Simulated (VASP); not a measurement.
# Al2Zn (P-3m1) in VASP: settings compared, part 2 of 3

VASP 6.6.1.

## (4) Relaxation of cell and atoms, BLYP+D3(BJ)

This run uses another cell than the first one, of 15.45 Å³/atom, 1.035 times its volume.

INCAR

```
AGGAC    = 1.0          
AGGAX    = 1.0          
ALDAC    = 0.0          
ALDAX    = 1.0          
ALGO     = Normal         # electronic algorithm
EDIFF    = 1E-7           # SCF threshold, eV
EDIFFG   = -0.01          # ionic threshold
ENCUT    = 600            # plane-wave cutoff, eV
GGA      = B5             # functional
IBRION   = 2              # ionic algorithm
ISIF     = 3              # what is computed and relaxed
ISMEAR   = -1             # smearing method
IVDW     = 12             # dispersion correction
LASPH    = T              # aspherical terms in the spheres
LCHARG   = F              # write CHGCAR
LREAL    = F              # projectors in reciprocal space
LWAVE    = F              # write WAVECAR
NELM     = 100            # most SCF steps
NSW      = 80             # ionic steps
PREC     = Accurate       # precision mode
SIGMA    = 0.01           # smearing width, eV
VDW_A1   = 0.4298       
VDW_A2   = 4.2359       
VDW_S6   = 1.0          
VDW_S8   = 2.6996
```

KPOINTS

```
k-points
0
Gamma
  7 7 3
```

POSCAR

```
Al2Zn
1.0
    2.8013100000      0.0000000000      0.0000000000
   -1.4006600000      2.4260100000      0.0000000000
    0.0000000000      0.0000000000      6.8219400000
Al Zn
2 1
Direct
    0.3333333333      0.6666666667      0.3315100000
    0.6666666667      0.3333333333      0.6684900000
    0.0000000000      0.0000000000      0.0000000000
```

Potentials or basis: VASP PAW PBE potentials, release 64 (Al, Zn).

Run with:

```console
cat potpaw_PBE.64/Al/POTCAR potpaw_PBE.64/Zn/POTCAR > POTCAR
mpirun -np 1 vasp_std > vasp.out
```

OUTCAR:

```text
EDIFF = 1E-7
   EDIFFG = -0.01
   ENCUT = 600
   GGA = B5
   IBRION = 2
   ISIF = 3
   ISMEAR = -1
   IVDW = 12
   LASPH = T
   LREAL = F
   NELM = 100
   NSW = 80
   PREC = Accurate
 IVDW          = 12

 ion  position               nearest neighbor table
   1  0.333  0.667  0.332-   3 2.78   3 2.78   3 2.78   2 2.81   2 2.81   2 2.81
   2  0.667  0.333  0.668-   3 2.78   3 2.78   3 2.78   1 2.81   1 2.81   1 2.81
   3  0.000  0.000  0.000-   2 2.78   1 2.78   2 2.78   1 2.78   2 2.78   1 2.78

  LATTYP: Found a hexagonal cell.
 ALAT       =     2.8013100000
 C/A-ratio  =     2.4352677854

  Lattice vectors:

 A1 = (   2.8013100000,   0.0000000000,   0.0000000000)
 A2 = (  -1.4006600000,   2.4260100000,   0.0000000000)
 A3 = (   0.0000000000,   0.0000000000,   6.8219400000)

Analysis of symmetry for initial positions (statically):
=====================================================================
 Subroutine PRICEL returns:
 Original cell was already a primitive cell.

 Routine SETGRP: Setting up the symmetry group for a
 hexagonal supercell.

 Subroutine GETGRP returns: Found 12 space group operations
 (whereof 12 operations were pure point group operations)
 out of a pool of 24 trial point group operations.

The static configuration has the point symmetry D_3d.

Analysis of symmetry for dynamics (positions and initial velocities):
=====================================================================
 Subroutine PRICEL returns:
 Original cell was already a primitive cell.

 Routine SETGRP: Setting up the symmetry group for a
 hexagonal supercell.

 Subroutine GETGRP returns: Found 12 space group operations
 (whereof 12 operations were pure point group operations)
 out of a pool of 24 trial point group operations.

The dynamic configuration has the point symmetry D_3d.

 Subroutine INISYM returns: Found 12 space group operations
 (whereof 12 operations are pure point group operations),
 and found     1 'primitive' translations

----------------------------------------------------------------------------------------

                                     Primitive cell

  volume of cell :      46.3619

  direct lattice vectors                    reciprocal lattice vectors
     2.801310000  0.000000000  0.000000000     0.356975843  0.206100463  0.000000000
    -1.400660000  2.426010000  0.000000000     0.000000000  0.412199455  0.000000000
     0.000000000  0.000000000  6.821940000     0.000000000  0.000000000  0.146585869

  length of vectors
     2.801310000  2.801316290  6.821940000     0.412200381  0.412199455  0.146585869

  position of ions in fractional coordinates (direct lattice)
     0.333333333  0.666666667  0.331510000
     0.666666667  0.333333333  0.668490000
     0.000000000  0.000000000  0.000000000

  ion indices of the primitive-cell ions
   primitive index   ion index
                 1           1
                 2           2
                 3           3

----------------------------------------------------------------------------------------

 KPOINTS: k-points

Automatic generation of k-mesh.
 Grid dimensions read from file:
 generate k-points for:    7    7    3

 Generating k-lattice:

  Cartesian coordinates                     Fractional coordinates (reciprocal lattice)
     0.050996549  0.029442923  0.000000000     0.142857143  0.000000000  0.000000000
     0.000000000  0.058885636  0.000000000     0.000000000  0.142857143  0.000000000
     0.000000000  0.000000000  0.048861956     0.000000000  0.000000000  0.333333333

  Length of vectors
     0.058885769  0.058885636  0.048861956

  Shift w.r.t. Gamma in fractional coordinates (k-lattice)
     0.000000000  0.000000000  0.000000000

 Subroutine IBZKPT returns following result:
 ===========================================

 Found     20 irreducible k-points:

 Following reciprocal coordinates:
            Coordinates               Weight
  0.000000  0.000000  0.000000      1.000000
  0.142857  0.000000  0.000000      6.000000
  0.285714  0.000000  0.000000      6.000000
  0.428571  0.000000  0.000000      6.000000
  0.142857  0.142857  0.000000      6.000000
  0.285714  0.142857  0.000000     12.000000
[... 12 lines left out ...]
  0.428571  0.142857  0.333333     12.000000
  0.285714  0.285714  0.333333     12.000000
   k-points           NKPTS =     20   k-points in BZ     NKDIM =     20   number of bands    NBANDS=     13
   number of dos      NEDOS =    301   number of ions     NIONS =      3
   total plane-waves  NPLWV =  32256
   dimension x,y,z NGX =    24 NGY =   24 NGZ =   56
   dimension x,y,z NGXF=    48 NGYF=   48 NGZF=  112
   ions per type =               2   1
   NGX,Y,Z   is equivalent  to a cutoff of  14.24, 14.24, 13.65 a.u.
   NGXF,Y,Z  is equivalent  to a cutoff of  28.49, 28.49, 27.29 a.u.
 SYSTEM =  unknown system
   PREC   = accura    normal or accurate (medium, high low for compatibility)
   ISTART =      0    job   : 0-new  1-cont  2-samecut
   ICHARG =      2    charge: 1-file 2-atom 10-const
   ISPIN  =      1    spin polarized calculation?
   LNONCOLLINEAR =      F non collinear calculations
   LSORBIT =      F    spin-orbit coupling
   LASPH  =      T    aspherical Exc in radial PAW
   ENCUT  =  600.0 eV  44.10 Ry    6.64 a.u.   5.59  5.59 13.63*2*pi/ulx,y,z
   NELM   =    100;   NELMIN=  2; NELMDL= -5     # of ELM steps
   EDIFF  = 0.1E-06   stopping-criterion for ELM
   LREAL  =      F    real-space projection
   EDIFFG = -.1E-01   stopping-criterion for IOM
   NSW    =     80    number of steps for IOM
   IBRION =      2    ionic relax: 0-MD 1-quasi-New 2-CG
   NFREE  =      1    steps in history (QN), initial steepest desc. (CG)
   ISIF   =      3    stress and relaxation
   ISYM   =      2    0-nonsym 1-usesym 2-fastsym
   POTIM  = 0.5000    time-step for ionic-motion
   TEBEG  =    0.0;   TEEND  =   0.0 temperature during run
   PSTRESS=    0.0 pullay stress
   NELECT =      18.0000    total number of electrons
   NUPDOWN=      -1.0000    fix difference up-down
   EMIN   =  10.00;   EMAX   =-10.00  energy-range for DOS
   EFERMI =   0.00;   METHOD = LEGACY
   ISMEAR =    -1;   SIGMA  =   0.01  broadening in eV -4-tet -1-fermi 0-gaus
   EFERMI_NEDOS =   21; number of points for ismear=-14 and -15
   IALGO  =     38    algorithm
   IMIX   =      4    mixing-type and parameters
     AMIX     =   0.40;   BMIX     =  1.00
     AMIX_MAG =   1.60;   BMIX_MAG =  1.00
  volume/ion in A,a.u.               =      15.45       104.29
  Fermi-wavevector in a.u.,A,eV,Ry     =   1.194295  2.256891 19.406556  1.426342
  Thomas-Fermi vector in A             =   2.330289
   LORBIT       =      0    0 simple, 1 ext, 2 COOP (PROOUT), +10 PAW based schemes
   GGA     = B5    functional components
   LHFCALC =     F    Hartree Fock is set to
   AEXX    =    0.0000 exact exchange contribution
   IVDW    =    12    specifies the selected vdW correction
   LEPSILON=     F    determine dielectric tensor
   LRPA    =     F    only Hartree local field effects (RPA)
 conjugate gradient relaxation of ions
 non-spin polarized calculation
  energy-cutoff  :      600.00
  volume of cell :       46.36
 maximum number of plane-waves:      1575
 NGX is ok and might be reduce to    24
   NGX = 11   NGY = 11   NGZ = 27

--------------------------------------- Ionic step        1  -------------------------------------------

 number of electron      17.9999989 magnetization

 Free energy of the ion-electron system (eV)
  ---------------------------------------------------
  ext. energy  EPLUGINS =         0.00000000
  ---------------------------------------------------
  free energy    TOTEN  =        -5.63371052 eV

  energy without entropy =       -5.63224040  energy(sigma->0) =       -5.63297546

------------------------ aborting loop because EDIFF is reached ----------------------------------------

 Edisp (eV)   -2.54404

 E8    (eV) :    -1.8740
[... 108 lines left out ...]
  FREE ENERGIE OF THE ION-ELECTRON SYSTEM (eV)
  ---------------------------------------------------
  free  energy   TOTEN  =        -8.1911113389 eV

  energy  without entropy=       -8.1899000369  energy(sigma->0) =       -8.19050569

[... ionic steps 4 to 7 ...]

--------------------------------------- Ionic step        8  -------------------------------------------

 number of electron      18.0000009 magnetization

------------------------ aborting loop because EDIFF is reached ----------------------------------------
[... 77 lines left out ...]
--------------------------------------- Ionic step       10  -------------------------------------------

 number of electron      18.0000010 magnetization

 Free energy of the ion-electron system (eV)
  ---------------------------------------------------
  ext. energy  EPLUGINS =         0.00000000
  ---------------------------------------------------
  free energy    TOTEN  =        -5.62097909 eV

  energy without entropy =       -5.62037170  energy(sigma->0) =       -5.62067540

 E-fermi :   7.3605     XC(G=0): -10.3030

 val. band max:        7.3127072334   @ k =   0.4286   0.0000   0.3333
 cond. band min:       7.3870838263   @ k =   0.2857   0.2857   0.3333
 fundamental gap:      0.0743765929
 Fermi energy:         7.3604689291

 k-point     1 :       0.0000    0.0000    0.0000
  band No.  band energies     occupation
      1      -3.8831      2.00000
      2      -1.2591      2.00000
      3      -0.7694      2.00000
      4      -0.4510      2.00000
      5      -0.4510      2.00000
      6      -0.0906      2.00000
      7      -0.0905      2.00000
      8      -0.0457      2.00000
      9       8.3429      0.00000
     10       8.8084      0.00000
     11      19.5603      0.00000
     12      19.5604      0.00000
     13      19.7037      0.00000
[... 336 lines left out ...]
  FREE ENERGIE OF THE ION-ELECTRON SYSTEM (eV)
  ---------------------------------------------------
  free  energy   TOTEN  =        -8.1989257214 eV

  energy  without entropy=       -8.1983183296  energy(sigma->0) =       -8.19862203

 reached required accuracy - stopping structural energy minimisation
```

Wall time 2.1 min (1 thread of Intel Xeon Platinum 8488C (Sapphire Rapids), shared host); peak memory 0.19 GiB.

Results:

```
Free energy                            : -8.1989 eV
Relaxed volume                         : 15.26 Å³/atom
Relaxed cell                           : a = 2.762 Å, b = 2.762 Å, c = 6.926 Å, α = 90.00°, β = 90.00°, γ = 120.00°
Space group after relaxing (to 0.05 Å) : P-3m1 (No. 164)
Energy gained by relaxing              : 7.1 meV/atom
Ionic steps                            : 10
Pressure after relaxing                : 0.0 GPa
Largest force after relaxing           : 0.010 eV/Å
Band gap on the k mesh                 : zero (band 9 reaches 9.79 eV, above the bottom of band 10 at 6.31 eV)
Dispersion energy per atom             : -0.859 eV
```

Forces in eV/Å, atoms in the order of the input:
```
Al   0.000  0.000  0.010
Al   0.000  0.000 -0.010
Zn   0.000  0.000  0.000
```

Step by step:
```
step  energy change (eV)  largest force (eV/Å)  pressure (GPa)  volume (Å³)
   1              0.0000                0.1422           -1.78        46.36
   2             -0.0129                0.1263            0.28        45.22
   3             -0.0134                0.1164            0.63        45.03
   4             -0.0171                0.0912            0.75        45.08
   5             -0.0173                0.1031            1.03        45.11
   6             -0.0204                0.0332           -0.10        45.84
   7             -0.0204                0.0389           -0.02        45.78
   8             -0.0211                0.0139            0.00        45.77
   9             -0.0211                0.0155           -0.01        45.77
  10             -0.0212                0.0097            0.02        45.77
```

Final structure:
```
Al Zn
1.0
     2.76233    0.00000    0.00000
    -1.38117    2.39225    0.00000
     0.00000    0.00000    6.92561
Al Zn
2 1
Direct
  0.33333 0.66667 0.33640
  0.66667 0.33333 0.66360
  0.00000 0.00000 0.00000
```

Caveat: the k points lie up to 0.38 Å⁻¹ apart in the final cell; the PAW data sets were made with another functional, which shifts forces and pressure a little; pairwise dispersion overbinds metals, which lowers pressure and volume.

[end of part 2 of 3]
